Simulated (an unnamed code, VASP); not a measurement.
# MgTe: VASP beside the unnamed code, part 2 of 2

One calculation is typed for both programs; each brings its own data sets and cutoff. How far apart do they land?

VASP 6.6.1 and the unnamed code.

So far. Step 2 (VASP: single point, PBE): The run ends at a pressure of 2.41 GPa, with forces up to 0.24 eV/Å. Step 3 (unnamed code: single point, PBE): The run ends at a pressure of 2.41 GPa, with forces up to 0.23 eV/Å.

### Step 8. Side by side

What differs besides the data sets and the points named for the pairs above, as far as they apply: VASP's response is taken on the typed mesh, the unnamed code refines its own for the field response alone. Total energies have different zeros and are not compared.

Both answers:

```tsv
quantity	unnamed code	VASP	difference
ε∞ xx	5.47	5.47	-0.03 %
ε∞ yy	5.47	5.47	-0.03 %
ε∞ zz	5.64	5.63	+0.13 %
Born charge of Te1 (mean of the diagonal) (e)	-1.90	-1.90	0.00
Born charge of Mg3 (mean of the diagonal) (e)	1.90	1.90	0.00
```

### Step 9. VASP: single point, PBE, spin-orbit coupling

With cell and atoms fixed, the geometry can't cause a difference; cores, projectors, grids and the points listed under the comparison can.

The input, INCAR:

```
SYSTEM = MgTe
PREC = Accurate
ENCUT = 400
EDIFF = 1E-07
NELM = 100
ISMEAR = 0
SIGMA = 0.05
LREAL = .FALSE.
ALGO = Normal
GGA = PE
LNONCOLLINEAR = .TRUE.
MAGMOM = 0 0 0 0 0 0 0 0 0 0 0 0
NBANDS = 136
GGA_COMPAT = .FALSE.
LASPH = .TRUE.
LSORBIT = .TRUE.
LWAVE = .FALSE.
LCHARG = .FALSE.
KPAR = 4
LOPTICS = .TRUE.
NEDOS = 2000
CSHIFT = 0.1
```

The input, POSCAR:

```
MgTe
1.0
    4.5200000000      0.0000000000      0.0000000000
   -2.2600000000      3.9144348251      0.0000000000
    0.0000000000      0.0000000000      7.3300000000
Te Mg
2 2
Direct
    0.6666666667      0.3333333333      0.8850000000
    0.3333333333      0.6666666667      0.3850000000
    0.6666666667      0.3333333333      0.5000000000
    0.3333333333      0.6666666667      0.0000000000
```

The input, KPOINTS:

```
Automatic mesh
0
Gamma
6 6 4
0 0 0
```

Potentials, in the order of the species: Te and Mg (PBE family, release 64).

On the command line:

```console
$ mpirun -np 4 vasp_ncl
```

Numbers of over 12 decimals in the logs are rounded to 6 here.

The program printed:

```text
[... set-up lines as in an earlier step ...]
 entering main loop
       N       E                     dE             d eps       ncg     rms          rms(c)
DAV:   1     0.516389324705E+02    0.51639E+02   -0.31758E+03  7616   0.147E+02
DAV:   2    -0.102428676162E+02   -0.61882E+02   -0.56363E+02  9232   0.441E+01
DAV:   3    -0.132554412146E+02   -0.30126E+01   -0.29681E+01  9224   0.980E+00
DAV:   4    -0.132901762365E+02   -0.34735E-01   -0.34718E-01  9016   0.996E-01
[...]
DAV:  16    -0.129142174037E+02   -0.11388E-06   -0.28054E-09  7312   0.895E-05    0.157E-03
DAV:  17    -0.129142175877E+02   -0.18396E-06   -0.82242E-09  8056   0.146E-04    0.142E-04
DAV:  18    -0.129142175907E+02   -0.30278E-08   -0.32109E-10  4504   0.295E-05
   1 F= -.12914218E+02 E0= -.12914218E+02  d E =-.158087E-10  mag=    -0.0000     0.0000     0.0000
 optical routines
 imaginary and real dielectric function
 recalculating local potential from charge density
 direction            1
 direction            2
 direction            3
```

Hardware: 4 MPI ranks of Intel Xeon 6975P-C (Granite Rapids), shared host.

OUTCAR, selected parts (step 9):

```text
  Total        2.3531196      2.3531196      1.2263810      0.0000000      0.0000000     -0.0000000
  in kB       29.0698713     29.0698713     15.1504148      0.0000000      0.0000000     -0.0000000
  external PRESSURE =      24.4300525 kB  Pullay stress =       0.0000000 kB

 POSITION                                       TOTAL-FORCE (eV/Angst)
 -----------------------------------------------------------------------------------
      2.26000      1.30481      6.48705        -0.000000      0.000000     -0.234637
     -0.00000      2.60962      2.82205         0.000000     -0.000000     -0.234637
      2.26000      1.30481      3.66500         0.000000     -0.000000      0.234637
     -0.00000      2.60962      0.00000        -0.000000      0.000000      0.234637
 -----------------------------------------------------------------------------------
    total drift:                                0.000000     -0.000000      0.000058

  FREE ENERGIE OF THE ION-ELECTRON SYSTEM (eV)
  ---------------------------------------------------
  free  energy   TOTEN  =       -12.9142175907 eV

  energy  without entropy=      -12.9142175907  energy(sigma->0) =      -12.91421759

[... 1 part as in an earlier step ...]

[... 2 further parts left out ...]
[key lines of the parts left out:]
E-fermi :   2.7182
```

### Step 10. The unnamed code: single point, PBE, spin-orbit coupling

The same cell, functional, mesh and smearing now go to the unnamed code, which takes its cutoff from its data sets.

The input, input.yaml:

```yaml
crystal:
  lattice:
    - [4.52, 0.0, 0.0]
    - [-2.26, 3.9144348251, 0.0]
    - [0.0, 0.0, 7.33]
  atoms:
    - { symbol: Te, position: [0.6666666667, 0.3333333333, 0.885] }
    - { symbol: Te, position: [0.3333333333, 0.6666666667, 0.385] }
    - { symbol: Mg, position: [0.6666666667, 0.3333333333, 0.5] }
    - { symbol: Mg, position: [0.3333333333, 0.6666666667, 0.0] }
hamiltonian:
  xc: pbe
  pseudopotentials: { kind: paw_fr }
magnetization:
  noncollinear: true
  spin_orbit: true
kpoints:
  mp_grid: { grid: [6, 6, 4] }
scf:
  occupations: { method: gaussian, width: 0.05 }
  n_extra_bands: 10
output:
  forces: true
  stress: true
  eigenvalues: true
  write_density: true
  write_potential: true
  elf: true
  volumetric_format: npy
```

On the command line:

```console
$ dft run input.yaml --threads 2 --pin off --max-ram 4608MiB --backend cpu --events-out ev --progress --plain --runs-dir out
```

The program printed:

```text
[...]
non-collinear run that drives no moment, with spin-orbit: no starting moment large enough to seed its density (crystal.atoms[].spin), no starting occupations that ask for one, no magnetisation constraint and no magnetic field, so the semilocal B_xc is pinned to zero
Crystal: 4 atoms, lattice volume = 129.691 Å³
[...]
k-point 0: bands = [... 48 lower, 4.9389, 4.9389, 5.0461, 5.0461, 7.3841, 7.3841, 7.7351, 7.7351, ... 6 higher]
  k-point 1: bands = [... 48 lower, 4.5099, 4.5099, 4.8530, 4.8530, 7.8995, 7.8995, 8.0859, 8.0859, ... 6 higher]
  k-point 2: bands = [... 48 lower, 4.6581, 4.6581, 4.6581, 4.6581, 8.2786, 8.2786, 8.2786, 8.2786, ... 6 higher]
  k-point 20: bands = [... 48 lower, 4.0702, 4.0702, 4.2095, 4.2095, 8.6750, 8.6750, 8.6896, 8.6896, ... 6 higher]
[key lines of the parts left out:]
SCF converged after 8 iterations
Magnetization: |M| = 0.0000 μB,  M = (+0.0000, +0.0000, +0.0000) μB
Free energy (F): -17816.467210 eV
Fermi energy:    6.215107 eV
P = ⅓ Tr σ = 2.4267 GPa (24.267 kbar)
```

Run time: 59 s. Hardware: 2 threads of Arm Neoverse N1, shared host; peak memory 0.74 GiB; 1.7 min of CPU time.

The run ends at a pressure of 2.43 GPa, with forces up to 0.23 eV/Å.

### Step 11. Differences

What differs besides the data sets and the points named for the pairs above, as far as they apply: spin-orbit coupling enters by fully relativistic files in the unnamed code and inside the spheres in VASP; the data sets hold 52 valence electrons in the unnamed code (fully relativistic PAW (standard-fr) files) and 16 in VASP. Total energies have different zeros and are not compared.

The two programs side by side:

```tsv
quantity	unnamed code	VASP	difference
pressure (GPa)	2.43	2.44	-0.02
gap on the k mesh (eV)	2.338	2.329	+0.009
```

Forces (eV/Å; atoms numbered as in POSCAR):

```tsv
atom	unnamed code x, y, z	VASP x, y, z
Te1	0.000, 0.000, -0.233	0.000, 0.000, -0.235
Te2	0.000, 0.000, -0.233	0.000, 0.000, -0.235
Mg3	0.000, 0.000, 0.233	0.000, 0.000, 0.235
Mg4	0.000, 0.000, 0.233	0.000, 0.000, 0.235
```

The forces differ by 1.2 meV/Å r.m.s., which is 0.9 % of the r.m.s. force of 0.14 eV/Å (both taken over all components). The unnamed code's pressure holds a Pulay correction of 0.01 GPa; VASP's holds none.

### Step 12. Looking for the cause

An all-electron run, which needs no data sets, serves as referee.

```tsv
run	r.m.s. force difference (meV/Å)
as above	1.2
The unnamed code's all-electron LAPW method	1.0
```

The further unnamed-code run took 3.9 min on 2 threads of Arm Neoverse N1, shared host.

### Step 13. Summary of results

```json
{
  "r.m.s. force difference (single point, PBE)": "0.96 meV/Å",
  "difference in ε∞ zz (dielectric response, PBE)": "0.13 %",
  "r.m.s. force difference (single point, PBE, spin-orbit coupling)": "1.2 meV/Å"
}
```

In words: The r.m.s. force difference is 1.2 meV/Å (single point, PBE, spin-orbit coupling), within the 12 meV/Å picked in this series as the mark of a large difference. For single point, PBE: no further run halves the r.m.s. force difference; only the unnamed code's side was varied. The all-electron run, which needs no data set, lies 0.81 meV/Å from VASP, against 0.96 for the unnamed code's PAW result. For single point, PBE, spin-orbit coupling: no further run halves the r.m.s. force difference; only the unnamed code's side was varied. The all-electron run, which needs no data set, lies 1.0 meV/Å from VASP, against 1.2 for the unnamed code's PAW result. Differences of this kind measure data sets and numerical settings, not the functional's error against experiment.

[Lines on the potential files, build, host, timing and source positions are cut from VASP's logs without a mark.]

[Logs are printed without paths, hosts, clocks, repeated set-up lines and the standing remarks that a program may print on its own settings, such as how far it seeks lower states.]

[Hosts, paths, dates, database ids (printed as entryN), source tags and the programs' standing remarks are cut or masked in the printed files.]
